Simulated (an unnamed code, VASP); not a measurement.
# Si18N23 (V_N1) in two plane-wave programs

Aim: how closely do two programs agree when they are given the same cell, functional and k mesh? The cell is taken from a series of runs on this material, whose earlier steps may have relaxed, scaled, displaced or heated it; both programs get it as it stands.

Method: plane waves, with VASP 6.6.1 beside it; PBEsol, in the unnamed code.

## 1. The starting structure

The cell holds 41 atoms: 18 Si and 23 N. Cell: a = 7.624 Å, b = 7.624 Å, c = 8.731 Å, α = 90.0°, β = 90.0°, γ = 120.0°. It derives from Si3N4 (Si3N4 (P6_3/m)). Nearest the centre at fractional (0.670, 0.700, 0.417): Si11 at 1.81 Å, Si5 at 1.82 Å, Si9 at 2.57 Å, N26 at 2.77 Å, N33 at 2.77 Å, N21 at 2.82 Å, N29 at 2.82 Å, N28 at 2.83 Å.

Coordinates:

```xyz
41
Lattice="7.6245 0.0000 0.0000 -3.8122 6.6030 0.0000 0.0000 0.0000 8.7308" Properties=species:S:1:pos:R:3 pbc="T T T"
Si   -1.4080    5.5306    2.1707
Si    2.1791    1.5667    0.7248
Si    4.0361    3.9000    0.7358
Si   -0.2642    2.7131    2.1492
Si    1.5404    5.0493    2.1211
Si    5.1796    1.1382    0.7084
Si   -1.4068    5.5308    5.1062
Si    2.1720    1.5692    3.6387
Si    4.7695    3.5230    3.6390
Si   -0.2640    2.7119    5.1272
Si    1.5435    5.0486    5.1538
Si    5.1076    1.0162    3.6389
Si   -1.4142    5.4756    8.0030
Si    2.1791    1.5666    6.5525
Si    4.0369    3.8994    6.5406
Si   -0.2493    2.7070    8.0031
Si    1.5829    5.0490    8.0023
Si    5.1791    1.1377    6.5676
N    -0.0424    4.4293    2.1862
N     3.8006    2.1825    0.7603
N     4.8536    4.4245    2.1936
N    -1.4526    6.4437    0.7226
N     2.4333    4.5806    0.7348
N     1.3264    2.0350    2.2040
N    -1.0644    2.1982    0.7236
N     5.2740    0.1555    2.1788
N    -0.0399    4.4286    5.0922
N     3.8025    2.1433    3.6393
N     4.8562    4.4245    5.0839
N    -1.4114    6.4525    3.6385
N     1.3260    2.0333    5.0729
N    -1.2594    2.3782    3.6383
N     5.2748    0.1556    5.0976
N    -0.0282    4.4263    8.0012
N     3.8005    2.1826    6.5174
N     4.8213    4.4155    8.0038
N    -1.4504    6.4442    6.5543
N     2.4327    4.5758    6.5402
N     1.3497    2.0287    8.0035
N    -1.0645    2.1972    6.5524
N     5.2296    0.1745    8.0033
```

## 2. The unnamed code: single point, PBEsol, pair 1

The unnamed code runs on its PAW soft_1 files.

With cell and atoms fixed, the geometry can't cause a difference; cores, projectors, grids and the points listed under the comparison can.

Contents of input.yaml:

```yaml
crystal:
  checkpoint: "../qp2_M1.relax.run"
  host: checkpoint
basis:
  ecutwfc: 420
  xc_grid: 2
hamiltonian:
  xc: pbesol
  pseudopotentials: { kind: paw, paw: { folder: soft_1 }, xc_functional: pbe }
kpoints:
  mp_grid: { grid: [2, 2, 2], shift: [0.5, 0.5, 0.5] }
scf:
  occupations: { method: fermi_dirac, width: 0.01 }
  max_iter: 100
output:
  forces: true
  eigenvalues: true
  charged_corrections: { defect_position: [0.669991, 0.699607, 0.416667] }
checkpoint:
  read: "../qp2_M1.relax.run"
  write: "../qp2_M1.point_neutral.run"
  compress: false
  write_wavefunctions: false
  write_every: 100000
magnetization:
  spin_polarized: true
  initial_magnetization: 1
  spin_locking: { lock_magnetization: hard }
```

Run with:

```
> dft run input.yaml --threads 4 --pin off --max-ram 7536MiB --backend cpu --events-out ev --progress --plain --runs-dir out
```

Numbers of over 12 decimals in the logs are rounded to 6 here.

The program printed:

```text
checkpoint.read: neither the saved density nor the saved orbitals are used: the state is of another total charge, and does not settle where this run's electrons and spins go. The run starts from its atoms. Which states do: the manual's quickstart, A charge series.
crystal.checkpoint: the structure is that of <dir>, a `relax` run, at its step 15: its result, under pbesol at a charge of 2 e; 41 atoms read, 0 with a starting moment; this deck's charge is 0 e; no density is read with it (checkpoint.read); crystal.structure_sha256 for this input is
Engine: dft, aarch64-unknown-linux-gnu
Pseudopotentials: kind: paw
Pseudopotential: Si, paw, valence charge 4, recommended cutoff 420 eV (normal), soft_1/Si.paw
Pseudopotential: N, paw, valence charge 5, recommended cutoff 420 eV (normal), soft_1/N.paw
Functional definition: PBEsol
  exchange = pbesol_x
  correlation = pbesol_c
Crystal: 41 atoms, lattice volume = 439.543 Å³
Basis set: ecut = 420 eV, 8663 PW (Γ), exchange–correlation on 108×108×120 points (8 copies of the dense FFT grid, shifted against one another)
Bands: 135, of which v1, the nominal top of the filled ones, is band 94 counted from 1 (93 counted from 0)
Symmetry: 1 space group operations
Space group: P1 (ITA 1), of the structure as read, at distance tolerance 7.6e-5 Å
Magnetic group: BNS 1.1 (UNI 1), of the structure as read, at distance tolerance 7.6e-5 Å
k-points: 4 of 8 (time reversal used)
Non-local potential: Si, projectors of the file, l = 0: 2, l = 1: 2, l = 2: 1
Non-local potential: N, projectors of the file, l = 0: 2, l = 1: 2, l = 2: 1
PAW form: soft (Blöchl's): semilocal exchange-correlation on the pseudo side does not see the compensation charge
PAW frozen core: Si, regenerated for the run's functional, and the local potential with it (the file was generated under x = pbe(κ = 0.804, μ = 0.219515), c = pbe(β = 0.066725))
PAW frozen core: N, regenerated for the run's functional, and the local potential with it (the file was generated under x = pbe(κ = 0.804, μ = 0.219515), c = pbe(β = 0.066725))
PAW one-centre angular grid: Si, 110 points (default); XC on 64 Gauss nodes
PAW one-centre angular grid: N, 110 points (default); XC on 64 Gauss nodes
Initial density: superposition of atomic densities (chi_scale 0.1, normalization cell, long waves kept (reshape's long-wave potential 0.12 eV rms))
Starting moments: Σ|m| = 1 μB on 41 of 41 sites
Initial wavefunctions: pseudopotential atomic-orbital guess
Functional: x = pbesol(κ = 0.804, μ = 0.123457), c = pbesol(β = 0.046)
SCF iter   1: F=—  HF=-19965.490217 eV  |F-HF|=—  |Δ(HF+E_count)|=         —  Δρ=7.25e-2 (↑7.15e-2 ↓7.25e-2)  dr2=9.68e1  dr2_m=9.68e-2  M=1.000 μB ∫|m|=1.007 μB  β_m=0.30  ethr=3.10e-3  ⟨swp⟩=6.0  Hψ=4936  notcnv=0  defer=145
preconditioner: auto → Resta (q_TF=auto, 2.366 Å⁻¹)  ε∞=3.6  [insulator: Δε(μ)=0.840 eV  Ē_g=15.113 eV  σ=0.010 eV  W_gap=1.00  n_scr=96 (ndim 8)  ℏωp=24.2 eV  f_vac=0.013  D(μ)=0.00/eV (n_scr^D=0)  ε∞_Penn≈3.6]
spin=Collinear: Resta preconditioning applied to the charge; magnetization (m = ρ↑ − ρ↓) channel mixes plain (no charge-response kernel on spin).
SCF iter   2: F=—  HF=-19942.323588 eV  |F-HF|=—  |Δ(HF+E_count)|=    2.32e1  Δρ=3.69e-2 (↑3.63e-2 ↓3.69e-2)  dr2=2.45e1  dr2_m=4.56e-2  M=1.000 μB ∫|m|=1.005 μB  β_m=0.44  ethr=3.10e-3  ⟨swp⟩=3.0  Hψ=2076  notcnv=0  defer=288
SCF iter   3: F=—  HF=-19935.498482 eV  |F-HF|=—  |Δ(HF+E_count)|=    6.83e0  Δρ=1.37e-2 (↑1.37e-2 ↓1.36e-2)  dr2=1.80e0  dr2_m=5.67e-3  M=1.000 μB ∫|m|=1.068 μB  β_m=0.69  ethr=3.10e-3  ⟨swp⟩=3.5  Hψ=1830  notcnv=0  defer=285
SCF iter   4: F=—  HF=-19935.189412 eV  |F-HF|=—  |Δ(HF+E_count)|=   3.09e-1  Δρ=1.77e-3 (↑1.44e-3 ↓1.77e-3)  dr2=3.77e-2  dr2_m=4.31e-4  M=1.000 μB ∫|m|=1.050 μB  β_m=0.78  ethr=9.61e-4  ⟨swp⟩=3.8  Hψ=1738  notcnv=0  defer=281
SCF iter   5: F=—  HF=-19935.200712 eV  |F-HF|=—  |Δ(HF+E_count)|=   1.13e-2  Δρ=5.79e-4 (↑5.79e-4 ↓5.66e-4)  dr2=6.76e-3  dr2_m=6.24e-5  M=1.000 μB ∫|m|=1.039 μB  β_m=0.88  ethr=2.02e-5  ⟨swp⟩=3.2  Hψ=1549  notcnv=0  defer=281
SCF iter   6: F=—  HF=-19935.204905 eV  |F-HF|=—  |Δ(HF+E_count)|=   4.19e-3  Δρ=4.04e-4 (↑4.03e-4 ↓4.04e-4)  dr2=2.99e-3  dr2_m=1.71e-6  M=1.000 μB ∫|m|=1.035 μB  β_m=0.77  ethr=3.62e-6  ⟨swp⟩=3.2  Hψ=1633  notcnv=0  defer=281
SCF iter   7: F=—  HF=-19935.205262 eV  |F-HF|=—  |Δ(HF+E_count)|=   3.57e-4  Δρ=7.15e-5 (↑7.04e-5 ↓7.15e-5)  dr2=1.42e-4  dr2_m=6.45e-7  M=1.000 μB ∫|m|=1.034 μB  β_m=0.89  ethr=1.60e-6  ⟨swp⟩=2.0  Hψ=1522  notcnv=0  defer=281
SCF iter   8: F=—  HF=-19935.205566 eV  |F-HF|=—  |Δ(HF+E_count)|=   3.04e-4  Δρ=3.06e-5 (↑3.06e-5 ↓2.93e-5)  dr2=1.71e-5  dr2_m=2.33e-7  M=1.000 μB ∫|m|=1.034 μB  β_m=0.86  ethr=7.60e-8  ⟨swp⟩=2.0  Hψ=1573  notcnv=0  defer=281
[...]
Free energy (F): -19935.205411 eV
Harris-Foulkes:  -19935.205411 eV  (|F-HF|=9.60e-10)
Internal energy: -19935.205402 eV  (E = F + TS)
E sigma→0 (E₀):  -19935.205407 eV
Entropy (-TS):   -0.000009 eV (-0.000 meV/atom)
Fermi energy:    12.040322 (↑ 12.041797, ↓ 10.852303) eV
--- Per-component energies (eV) ---
  E_band       = 115.922373
  E_kinetic    = 3852.261054
  E_local      = -6265.631752  (includes V_loc(G=0)·N_el)
  E_nonlocal   = 1192.902897
  E_hartree    = 2241.269591
  E_xc         = -2398.356860
  E_vxc        = -2634.461640  (∫ρ·V_xc dr)
  E_paw        = -11807.822425  (= ΣΔE_a)
  E_vpaw       = -511.707776  (= ΣTr[D̂ρ^β])
  E_aug_tail   = 0.020738  (compensation charges beyond the density's cutoff)
  E_ewald      = -6751.063010
  E_core_change = 1.214365  (= ΣΔE_core)
  E_smearing   = -0.000009  (= −TS)
  E_closure    = 0.000000  (closes the sum)
  Σ components = -19935.205411   (vs F -19935.205411, Δ=0.00e0)
--- Forces (eV/Å), atoms counted from 1 ---
  atom   1  Si     0.53791796    -1.37376363     0.07163131
  atom   2  Si     0.05377369     0.36063997     0.26100141
  atom   3  Si    -1.01667457     0.47767433     0.49093124
  atom   4  Si     0.15237825     1.16468138     0.22511011
  atom   5  Si     2.40384147    -1.47808167     3.50080714
  atom   6  Si     0.00857626    -0.43752251     0.84669160
  atom   7  N     -1.95302203    -0.24479204    -0.71901917
  atom   8  N     -0.08186367     0.07541990    -0.24153810
  atom   9  N      0.31692437     0.06423107    -0.22013130
  atom  10  N     -0.11449570     0.24621157    -0.26927902
  atom  11  N     -0.07655066     0.09279894    -1.99409181
  atom  12  N     -0.10375354    -0.60725151    -0.26835102
  atom  13  N     -0.01673023    -0.20030225    -0.34162809
  atom  14  N     -0.39534819     1.90011441    -0.99942341
  atom  15  Si     0.57973974    -1.38855193    -0.06881693
  atom  16  Si     0.17529890     0.71655205    -0.00752013
  atom  17  Si    -0.78378199     0.59839366    -0.01145071
  atom  18  Si     0.16006139     1.19527663    -0.22153471
  atom  19  Si     2.37082206    -1.47653427    -3.52104158
  atom  20  Si     0.44306427    -0.86990419    -0.02639752
  atom  21  N     -1.97818270    -0.23471034     0.69406240
  atom  22  N     -0.02979529    -0.21631179    -0.00070662
  atom  23  N      0.29615291     0.05590232     0.22976175
  atom  24  N     -0.17341492     0.30135962    -0.00554564
[...]
atom  34  N     -0.29588713    -0.03561145     0.02048658
  atom  35  N     -0.06997336     0.06002545     0.23268703
  atom  36  N      0.44519531     0.14810284    -0.00742708
  atom  37  N     -0.12683358     0.24554101     0.25508437
  atom  38  N     -0.06158964     0.12223179     2.01254929
  atom  39  N     -0.08019580    -0.20544241     0.01215081
  atom  40  N     -0.02300191    -0.20190785     0.34419141
  atom  41  N     -0.22844402     0.50832609     0.00106560
  max |Σ_I F_I| component: 2.50e-5 eV/Å
--- Band table (eV; the first three rows and the last of 8) ---
  k-point 0 ↑: bands = [... 90 lower, 7.1949, 7.4564, 9.1615, 11.9239, 12.1354, 12.4270, 12.5420, 12.6911, ... 37 higher]
  k-point 1 ↑: bands = [... 90 lower, 7.1949, 7.4570, 9.1612, 11.9231, 12.1366, 12.4264, 12.5424, 12.6902, ... 37 higher]
  k-point 2 ↑: bands = [... 90 lower, 7.3778, 7.5731, 9.1260, 11.9468, 12.1735, 12.2745, 12.4035, 12.6270, ... 37 higher]
  k-point 3 ↓: bands = [... 90 lower, 7.3924, 7.5954, 9.5232, 12.2036, 12.3005, 12.3754, 12.5722, 12.7000, ... 37 higher]
```

Run time: 32 s. Hardware: 4 threads of Arm Neoverse V1, shared host; peak memory 1.5 GiB.

In the SCF lines HF is the Harris–Foulkes energy and dr2 the Hartree energy of the density residual, in eV; the loop may stop once dr2 is under the threshold and the program's other checks hold. Hψ counts applications of the Hamiltonian.

## 3. VASP: single point, PBEsol, pair 1

The same cell, functional, mesh and smearing now go to VASP, with its own data sets.

Lines of VASP's logs that name or quote its potential files are left out.

Contents of INCAR:

```
SYSTEM = Si18N23
PREC = Accurate
ENCUT = 520
EDIFF = 1E-06
NELM = 200
ISMEAR = -1
SIGMA = 0.01
LREAL = Auto
ALGO = Normal
GGA = PS
NBANDS = 128
ISPIN = 2
MAGMOM = 0 0 0 0 0.06 0 0 0 0 0 0.06 0 0 0 0 0 0.01 0 0.01 0 0 0 0.02 0 0 0.01 0.01 0 0 0 0 -0 0.01 -0 0 -0 0 0.02 0 0 0
LORBIT = 11
LWAVE = .FALSE.
LCHARG = .FALSE.
ISIF = 2
ISYM = 0
NUPDOWN = 1
LASPH = .TRUE.
GGA_COMPAT = .FALSE.
KPAR = 4
```

Contents of POSCAR:

```
Si18N23
1.0
    7.6244572548      0.0000000000      0.0000000000
   -3.8122286274      6.6029736727      0.0000000000
    0.0000000000      0.0000000000      8.7307673276
Si N
18 23
Direct
    0.2341267055      0.8375938432      0.2486210920
    0.4044429401      0.2372779825      0.0830150977
    0.8246838524      0.5906482193      0.0842733926
    0.1707959928      0.4108875210      0.2461696013
    0.5843938118      0.7647068778      0.2429465015
    0.7655382250      0.1723840330      0.0811386710
    0.2342987205      0.8376229496      0.5848516658
    0.4036996762      0.2376475767      0.4167676871
    0.8923244260      0.5335431435      0.4168002032
    0.1707271763      0.4107067049      0.5872511950
    0.5847416798      0.7646023577      0.5903076095
    0.7468480257      0.1539010220      0.4167857519
    0.2291448571      0.8292667539      0.9166416391
    0.4044361585      0.2372626353      0.7505035229
    0.8247440217      0.5905506295      0.7491468698
    0.1722884615      0.4099647087      0.9166500593
    0.5899395832      0.7646623681      0.9165624705
    0.7654273252      0.1722993853      0.7522380517
    0.3298386094      0.6708021360      0.2503969981
    0.6637477606      0.3305346371      0.0870881920
    0.9716202603      0.6700778265      0.2512507150
    0.2974166559      0.9758802837      0.0827616541
    0.6660016046      0.6937104420      0.0841573843
    0.3280602830      0.3081992269      0.2524363358
    0.0268446456      0.3329075957      0.0828822605
    0.7034927651      0.0235540985      0.2495554879
    0.3301163725      0.6706978206      0.5832452824
    0.6610301568      0.3245998024      0.4168323973
    0.9719539995      0.6700699135      0.5823009219
    0.3034861743      0.9772076327      0.4167462436
    0.3278770076      0.3079387277      0.5810379261
    0.0149108935      0.3601727712      0.4167184410
    0.7036106209      0.0235618503      0.5838637006
    0.3314696783      0.6703455648      0.9164408363
    0.6637403120      0.3305542510      0.7464856171
    0.9666990187      0.6687084874      0.9167323790
    0.2977419029      0.9759547366      0.7507088015
    0.6655542455      0.6929857511      0.7490943170
    0.3306474440      0.3072399217      0.9167051249
    0.0267589540      0.3327547254      0.7504960042
    0.6991057052      0.0264220321      0.9166741318
```

Contents of KPOINTS:

```
Points of the shifted mesh
8
Reciprocal
 0.2500000000  0.2500000000  0.2500000000 1
 0.2500000000  0.2500000000  0.7500000000 1
 0.2500000000  0.7500000000  0.2500000000 1
 0.2500000000  0.7500000000  0.7500000000 1
 0.7500000000  0.2500000000  0.2500000000 1
 0.7500000000  0.2500000000  0.7500000000 1
 0.7500000000  0.7500000000  0.2500000000 1
 0.7500000000  0.7500000000  0.7500000000 1
```

Potentials, in the order of the species: Si and N (PBE family, release 64).

Run with:

```
> mpirun -np 8 vasp_std
```

The program printed:

```text
[banner, memory and clock lines left out]
running    8 mpi-ranks, on    1 nodes
[...]
|                                                                             |
|           W    W    AA    RRRRR   N    N  II  N    N   GGGG   !!!           |
|           W    W   A  A   R    R  NN   N  II  NN   N  G    G  !!!           |
|           W    W  A    A  R    R  N N  N  II  N N  N  G       !!!           |
|           W WW W  AAAAAA  RRRRR   N  N N  II  N  N N  G  GGG   !            |
|           WW  WW  A    A  R   R   N   NN  II  N   NN  G    G                |
|           W    W  A    A  R    R  N    N  II  N    N   GGGG   !!!           |
|                                                                             |
|     For optimal performance we recommend to set                             |
|       NCORE = 2 up to number-of-cores-per-socket                            |
|     NCORE specifies how many cores store one orbital (NPAR=cpu/NCORE).      |
|     This setting can greatly improve the performance of VASP for DFT.       |
[...]
|                                                                             |
|     You enforced a specific xc type in the INCAR file but a different       |
|     [... a line on the potential file left out ...]
|     I HOPE YOU KNOW WHAT YOU ARE DOING!                                     |
|                                                                             |

 LDA part: xc-table for (Slater+PW92), standard interpolation
 POSCAR, INCAR and KPOINTS ok, starting setup
[...]
entering main loop
       N       E                     dE             d eps       ncg     rms          rms(c)
DAV:   1     0.853993938064E+03    0.85399E+03   -0.91564E+04  4128   0.135E+03
DAV:   2    -0.308692518379E+03   -0.11627E+04   -0.11188E+04  5096   0.288E+02
DAV:   3    -0.388740882528E+03   -0.80048E+02   -0.79334E+02  5008   0.777E+01
DAV:   4    -0.390428172330E+03   -0.16873E+01   -0.16767E+01  5232   0.115E+01
[...]
DAV:  16    -0.344782184922E+03   -0.21602E-04   -0.16188E-05  4848   0.974E-03    0.528E-03
DAV:  17    -0.344782189674E+03   -0.47519E-05   -0.45127E-06  4488   0.526E-03    0.272E-03
DAV:  18    -0.344782190400E+03   -0.72583E-06   -0.76894E-07  3392   0.249E-03
   1 F= -.34478219E+03 E0= -.34478219E+03  d E =-.641276E-05  mag=     1.0000
```

Hardware: 8 MPI ranks of AMD EPYC 7R43 (Zen 3), shared host.

Parts of OUTCAR (step 3):

```text
  Total        1.9699915     13.3393155      6.8898453      4.2995413     -0.0525990      0.0144595
  in kB        7.1808195     48.6231638     25.1141877     15.6722659     -0.1917287      0.0527063
  external PRESSURE =      26.9727237 kB  Pullay stress =       0.0000000 kB

 POSITION                                       TOTAL-FORCE (eV/Angst)
 -----------------------------------------------------------------------------------
     -1.40801      5.53061      2.17065         0.544008     -1.371810      0.067161
      2.17910      1.56674      0.72479         0.048604      0.361580      0.265254
      4.03608      3.90003      0.73577        -1.021586      0.486142      0.492651
     -0.26417      2.71308      2.14925         0.152592      1.163174      0.231913
      1.54045      5.04934      2.12111         2.427314     -1.484480      3.519848
      5.17965      1.13825      0.70840         0.013054     -0.445290      0.849422
     -1.40681      5.53080      5.10620         0.586245     -1.386308     -0.067438
      2.17202      1.56918      3.63870         0.185810      0.720226     -0.006726
      4.76950      3.52297      3.63899        -0.791823      0.597779     -0.013264
     -0.26401      2.71189      5.12715         0.159845      1.194113     -0.227977
      1.54350      5.04865      5.15384         2.392999     -1.481966     -3.542771
      5.10760      1.01620      3.63886         0.453145     -0.869601     -0.025885
     -1.41425      5.47563      8.00298         0.059105     -0.511067      0.019851
      2.17911      1.56664      6.55247         0.055541      0.371492     -0.277370
[...]
-----------------------------------------------------------------------------------
    total drift:                               -0.000804      0.000108     -0.010862

  FREE ENERGIE OF THE ION-ELECTRON SYSTEM (eV)
  ---------------------------------------------------
  free  energy   TOTEN  =      -344.7821903999 eV

  energy  without entropy=     -344.7821839871  energy(sigma->0) =     -344.78218719

 magnetization (x)
# of ion       s       p       d       tot
------------------------------------------
    1        0.002   0.003   0.000   0.005
    2        0.001   0.001   0.000   0.002
    3        0.003   0.002   0.000   0.004
    4        0.001   0.002   0.000   0.003
    5        0.059   0.088   0.000   0.147
    6        0.003   0.004   0.000   0.006
    7        0.002   0.003   0.000   0.005
    8        0.001   0.001   0.000   0.002
    9        0.000   0.001   0.000   0.001
   10        0.001   0.002   0.000   0.003
   11        0.059   0.088   0.000   0.146
   12       -0.000   0.001   0.000   0.000
   13        0.000   0.001   0.000   0.002
[...]
--------------------------------------------------
tot          0.185   0.273   0.000   0.458

[... 2 further parts left out ...]
```

The gap is read on the k-mesh alone, so it is an upper bound where the band edges lie off the mesh. The PAW data sets were made with PBE, which is usual practice but a small mismatch for other functionals.

## 4. Differences

Known differences besides the potentials themselves: VASP starts from the moments at which the unnamed code ended; the cutoff is 420 eV in the unnamed code and 520 eV in VASP (PREC = Accurate, projectors in real space); the unnamed code makes its cores anew for this functional, VASP keeps those of its PBE data sets; site moments are counted in spheres of each program's own size. Total energies have different zeros and are not compared.

Both answers:

```
                             quantity  unnamed  VASP  difference
total moment, fixed by the input (μB)    1.00  1.00        0.00
                   moment on Si5 (μB)    0.06  0.15       -0.09
                  moment on Si11 (μB)    0.06  0.15       -0.09
```

Forces on 8 of the 41 atoms, those with the largest forces and the largest differences (eV/Å; atoms numbered as in POSCAR):

```
atom         unnamed x, y, z            VASP x, y, z
 Si5    2.404, -1.478, 3.501    2.427, -1.484, 3.520
Si11   2.371, -1.477, -3.521   2.393, -1.482, -3.543
 N19  -1.953, -0.245, -0.719  -1.964, -0.237, -0.719
 N26   -0.395, 1.900, -0.999   -0.397, 1.898, -1.008
 N27   -1.978, -0.235, 0.694   -1.989, -0.226, 0.695
 N28  -0.030, -0.216, -0.001  -0.058, -0.218, -0.001
 N33    -0.395, 1.867, 1.016    -0.397, 1.865, 1.025
 N38    -0.062, 0.122, 2.013    -0.058, 0.122, 2.023
```

The forces differ by 6.7 meV/Å r.m.s., which is 0.8 % of the r.m.s. force of 0.847 eV/Å (both taken over all components).

[end of part 1 of 2]

[Lines on the potential files, build, host, timing and source positions are cut from VASP's logs without a mark.]

[Logs are printed without paths, hosts, clocks, repeated set-up lines and the standing remarks that a program may print on its own settings, such as how far it seeks lower states.]

[Hosts, paths, dates, database ids (printed as entryN), source tags and the programs' standing remarks are cut or masked in the printed files.]

[VASP runs that did not converge can be left out without a line of their own.]
